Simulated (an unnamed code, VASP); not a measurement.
# BaS: VASP beside the unnamed code, part 2 of 2

Aim: how closely do two programs agree when they are given the same cell, functional and k mesh?  The cell comes out of the VASP series on this material, whose earlier steps may have relaxed, scaled or displaced it; both programs get it as it stands.

VASP 6.6.1 and the unnamed code.

So far: The structure; VASP: zone-centre phonons, PBE.

## 3. The unnamed code: zone-centre phonons, PBE

Level of this step: the unnamed code beside VASP: Kohn-Sham DFT, plane waves, PBE (unnamed code).

The unnamed code runs on its default PAW (the set named soft_2) files.

The same cell, functional and mesh now go to the unnamed code, which takes its cutoff from its data sets.

File input.yaml:

```yaml
crystal:
  lattice:
    - [0.0, 3.19375, 3.19375]
    - [3.19375, 0.0, 3.19375]
    - [3.19375, 3.19375, 0.0]
  atoms:
    - { symbol: Ba, position: [0.0, 0.0, 0.0] }
    - { symbol: S, position: [0.5, 0.5, 0.5] }
hamiltonian:
  xc: pbe
  pseudopotentials: { kind: paw }
kpoints:
  mp_grid: { grid: [12, 12, 12] }
scf:
  occupations: { method: fixed }
phonons:
  method: dfpt
  qpoints: [[0, 0, 0]]
  dielectric: true
  rigid_motions: translations
```

The run is started by

```sh
> dft run input.yaml --threads 4 --pin off --max-ram 9216MiB --backend cpu --events-out ev --progress --plain --runs-dir out
```

Numbers of over 12 decimals in the logs are rounded to 6 here.

Log:

```text
Engine: dft, aarch64-unknown-linux-gnu
Pseudopotentials: kind: paw
Pseudopotential: Ba, paw, valence charge 10, recommended cutoff 420 eV (normal), Ba.paw
Pseudopotential: S, paw, valence charge 6, recommended cutoff 420 eV (normal), S.paw
Functional definition: PBE
  parameter kappa = 0.804
  parameter beta = 0.066725
  exchange = pbe_x(kappa = kappa, mu = beta*pi^2/3)
  correlation = pbe_c(beta = beta)
Crystal: 2 atoms, lattice volume = 65.153 Å³
Basis set: ecut = 420 eV, 1243 PW (Γ), exchange–correlation on 64×64×64 points (8 copies of the dense FFT grid, shifted against one another)
Bands: 12, of which v1, the nominal top of the filled ones, is band 8 counted from 1 (7 counted from 0)
Symmetry: 48 space group operations
k-points: 163 of 1728 (irreducible under 8 space group operations, time reversal used)
Non-local potential: Ba, projectors of the file, l = 0: 3, l = 1: 2, l = 2: 2, l = 3: 2
Non-local potential: S, projectors of the file, l = 0: 2, l = 1: 2, l = 2: 2
PAW form: soft (Blöchl's): semilocal exchange-correlation on the pseudo side does not see the compensation charge
PAW one-centre angular grid: Ba, 194 points (default); XC on 64 Gauss nodes
PAW one-centre angular grid: S, 110 points (default); XC on 64 Gauss nodes
Initial density: superposition of atomic densities (neutral atoms: chi_scale 0, normalization atom), corrected by the library's trained network
Initial wavefunctions: pseudopotential atomic-orbital guess
Functional: x = pbe(κ = 0.804, μ = 0.219515), c = pbe(β = 0.066725)
SCF iter   1: F=—  HF=-6855.861346 eV  |F-HF|=—  |Δ(HF+E_count)|=         —  Δρ=7.61e-4  dr2=9.00e-4  ethr=1.77e-3  ⟨swp⟩=6.0  Hψ=11854  notcnv=0  defer=274
preconditioner: auto → none  [insulator: Δε(μ)=2.178 eV  Ē_g=11.940 eV  n_scr=14 (ndim 8)  ℏωp=17.2 eV  f_vac=0.000  ε∞_Penn≈3.1]
SCF iter   2: F=—  HF=-6855.860919 eV  |F-HF|=—  |Δ(HF+E_count)|=   4.26e-4  Δρ=2.54e-4  dr2=3.22e-5  ethr=5.62e-6  ⟨swp⟩=2.8  Hψ=4653  notcnv=0  defer=321
SCF iter   3: F=—  HF=-6855.860930 eV  |F-HF|=—  |Δ(HF+E_count)|=   1.02e-5  Δρ=1.06e-4  dr2=6.39e-6  ethr=2.01e-7  ⟨swp⟩=2.5  Hψ=3041  notcnv=0  defer=252
SCF iter   4: F=—  HF=-6855.860936 eV  |F-HF|=—  |Δ(HF+E_count)|=   6.32e-6  Δρ=3.16e-5  dr2=6.69e-7  ethr=4.00e-8  ⟨swp⟩=2.4  Hψ=2757  notcnv=0  defer=97
SCF iter   5: F=—  HF=-6855.860936 eV  |F-HF|=—  |Δ(HF+E_count)|=   9.65e-8  Δρ=4.14e-6  dr2=8.05e-9  ethr=4.18e-9  ⟨swp⟩=2.2  Hψ=2646  notcnv=0  defer=10
SCF iter   6: F=—  HF=-6855.860936 eV  |F-HF|=—  |Δ(HF+E_count)|=   1.51e-8  Δρ=7.12e-7  dr2=2.31e-10  ethr=5.03e-11  ⟨swp⟩=2.1  Hψ=3184  notcnv=0  defer=10
SCF iter   7: F=-6855.860936 eV  HF=-6855.860936 eV  |F-HF|=8.19e-12  |Δ(HF+E_count)|=  2.83e-10  Δρ=1.13e-7  dr2=1.67e-11  ethr=1.00e-12  ⟨swp⟩=8.8  Hψ=14852  notcnv=0
SCF 1 converged in 7 iterations: F = -6855.860936 eV  dr2 = 1.67e-11
  greatest PAW one-centre occupation: 0.955 electrons in one spin orbital (limit 2), on the Ba atom at site 0 (counted from 0), in its partial waves of l = 0
NSCF: frozen V_eff on 1 k-points
DFPT response loops at Γ: preconditioner auto → none (the input reference at scf.mixing.eps_inf says where Resta's filter doesn't serve); β = 0.50; Broyden in place of MSR1
SCF converged after 7 iterations
Free energy (F): -6855.860936 eV
Harris-Foulkes:  -6855.860936 eV  (|F-HF|=8.19e-12)
Internal energy: -6855.860936 eV  (E = F + TS)
E sigma→0 (E₀):  -6855.860936 eV
Fermi energy:    5.790254 eV
--- Per-component energies (eV) ---
  E_band       = -50.916124
  E_kinetic    = 276.531786
  E_local      = -402.114923  (includes V_loc(G=0)·N_el)
  E_nonlocal   = 85.192512
  E_hartree    = 127.585420
  E_xc         = -266.703529
  E_vxc        = -224.985800  (∫ρ·V_xc dr)
  E_paw        = -5826.114636  (= ΣΔE_a)
  E_vpaw       = -40.710546  (= ΣTr[D̂ρ^β])
  E_aug_tail   = -0.000000  (compensation charges beyond the density's cutoff)
  E_ewald      = -850.237565
  E_smearing   = -0.000000  (= −TS)
  E_closure    = 0.000000  (closes the sum)
  Σ components = -6855.860936   (vs F -6855.860936, Δ=0.00e0)
--- Band table (eV; the first three rows and the last of 163) ---
  k-point 0: bands = [... 4 lower, -4.4991, 5.7903, 5.7903, 5.7903, 9.4798, 9.7567, 9.7567, 9.7567]
  k-point 1: bands = [... 4 lower, -4.3242, 5.6023, 5.6993, 5.6993, 9.6929, 9.8040, 9.8558, 9.8558]
  k-point 2: bands = [... 4 lower, -4.0100, 5.1715, 5.4754, 5.4754, 9.7561, 10.1428, 10.1428, 10.4388]
  k-point 162: bands = [... 4 lower, -3.8540, 4.7326, 5.3673, 5.3673, 10.0873, 10.0873, 12.1573, 12.7116]
--- Phonons (Γ-DFPT): 2 representative perturbations + reference, on 163 of 1728 k-points (Σ response iterations 6) ---
  k mesh reduced under 8 symmetry operations, with k and −k counted as one. Each operation leaves every solved perturbation unchanged. A smaller set is not considered because the run solves the response to a homogeneous field
  ASR residual: 8.304e-5 → 0.000e0 eV/Å²; symmetrization residual: 1.887e-6 eV/Å²
  ASR residual per site (eV/Å²): 6.27e-5 8.30e-5
  Γ frequencies (cm⁻¹): 0.00 0.00 0.00 141.85 141.85 141.85
  ε∞ (high-frequency dielectric tensor):
        4.788242    -0.000000    -0.000000
        0.000000     4.788242    -0.000000
        0.000000     0.000000     4.788242
  ε⁰ (static dielectric tensor: ions relaxed, cell fixed):
       14.621681    -0.000000    -0.000000
       -0.000000    14.621681    -0.000000
        0.000000    -0.000000    14.621681
  ε⁰ − ε∞ (ionic part):
        9.833439    -0.000000    -0.000000
       -0.000000     9.833439    -0.000000
       -0.000000    -0.000000     9.833439
  softest optical mode at Γ: 141.85 cm⁻¹; the repairs (sum rule, projections) moved no ω² at Γ by more than (0.89 cm⁻¹)²
  Born effective charges Z* (e; rows j = field, columns β = displacement):
    site 0:
         2.60942    0.00000   -0.00000
        -0.00000    2.60942    0.00000
         0.00000    0.00000    2.60942
    site 1:
        -2.60942   -0.00000    0.00000
         0.00000   -2.60942   -0.00000
         0.00000   -0.00000   -2.60942
  Z* charge neutrality: 2.187e-5 e pre-enforcement
  k-mesh period / interband length: 54.2 Å / 1.98 Å = 27.36 at k = (0.0000, 0.0000, 0.0000), direct gap 3.690 eV — 14 or more, which is no proof of convergence
  optical modes at Γ without the LO–TO term, one row a degenerate level:
      ω (cm⁻¹)  modes    IR ((D/Å)²/amu)
        141.85      3            18.1314
  optical modes at Γ + LO–TO along q̂ = [1.0000, 0.0000, 0.0000]:
      ω (cm⁻¹)  modes    IR ((D/Å)²/amu)
        141.85      2            12.0876
        247.87      1             6.0438
  optical modes at Γ + LO–TO along q̂ = [0.0000, 1.0000, 0.0000]:
      ω (cm⁻¹)  modes    IR ((D/Å)²/amu)
        141.85      2            12.0876
        247.87      1             6.0438
  optical modes at Γ + LO–TO along q̂ = [0.0000, 0.0000, 1.0000]:
      ω (cm⁻¹)  modes    IR ((D/Å)²/amu)
        141.85      2            12.0876
        247.87      1             6.0438
--- Phonons (arbitrary-q DFPT): 1 explicit q-point ---
  q = [0, 0, 0] (of the zone-centre solve; hermiticity 1.96e-6, symmetrization 2.26e-14): -0.00 -0.00 0.00 141.85 141.85 141.85
  sum rule: each row above includes the acoustic sum rule's correction from the zone centre's row sums; it moved no ω² by more than (0.84 cm⁻¹)²
```

Wall time 14 s (4 threads of Arm Neoverse V2, shared host); peak memory 0.79 GiB.

## 4. Differences

Known differences besides the PAW data sets themselves: the cutoff is 420 eV in the unnamed code and 400 eV in VASP; VASP leaves aspherical gradient terms in its spheres out (LASPH is not set), the unnamed code keeps them. Total energies have different zeros and are not compared.

Both answers:

```
                                     quantity  unnamed  VASP  difference
                                        ε∞ xx    4.79   4.88     -1.92 %
                                        ε∞ yy    4.79   4.88     -1.92 %
                                        ε∞ zz    4.79   4.88     -1.92 %
Born charge of Ba1 (mean of the diagonal) (e)    2.61   2.62       -0.01
 Born charge of S2 (mean of the diagonal) (e)   -2.61  -2.62       +0.01
                           mode 4 to 6 (cm⁻¹)   141.8  148.9     -4.70 %
```

## 5. Looking for the cause

An all-electron run, which needs no data sets, serves as referee.

```
                              run  difference in mode 4 to 6 (%)
                         as above                           -4.7
The unnamed code's all-electron LAPW method                           -4.7
```

The further unnamed-code run took 25 s on 4 threads of Arm Neoverse V2, shared host.

## 6. What came out

| Property | Result |
| --- | --- |
| difference in mode 4 to 6 (zone-centre phonons, PBE) | -4.7 % |

**Reading.** The difference in mode 4 to 6 is -4.7 % (zone-centre phonons, PBE), beyond the 3 % picked in this series as the mark of a large difference. For zone-centre phonons, PBE: no further run halves the difference in mode 4 to 6; only the unnamed code's side was varied. The all-electron run, which needs no data set, lies 4.7 % from VASP and 0.047 % from the unnamed code's PAW result, so it sides with the unnamed code. Differences of this kind measure data sets and numerical settings, not the functional's error against experiment.

[Lines on the potential files, build, host, timing and source positions are cut from VASP's logs without a mark.]

[Logs are printed without paths, hosts, clocks, repeated set-up lines and the standing remarks that a program may print on its own settings, such as how far it seeks lower states.]

[Hosts, paths, dates, database ids (printed as entryN), source tags and the programs' standing remarks are cut or masked in the printed files.]
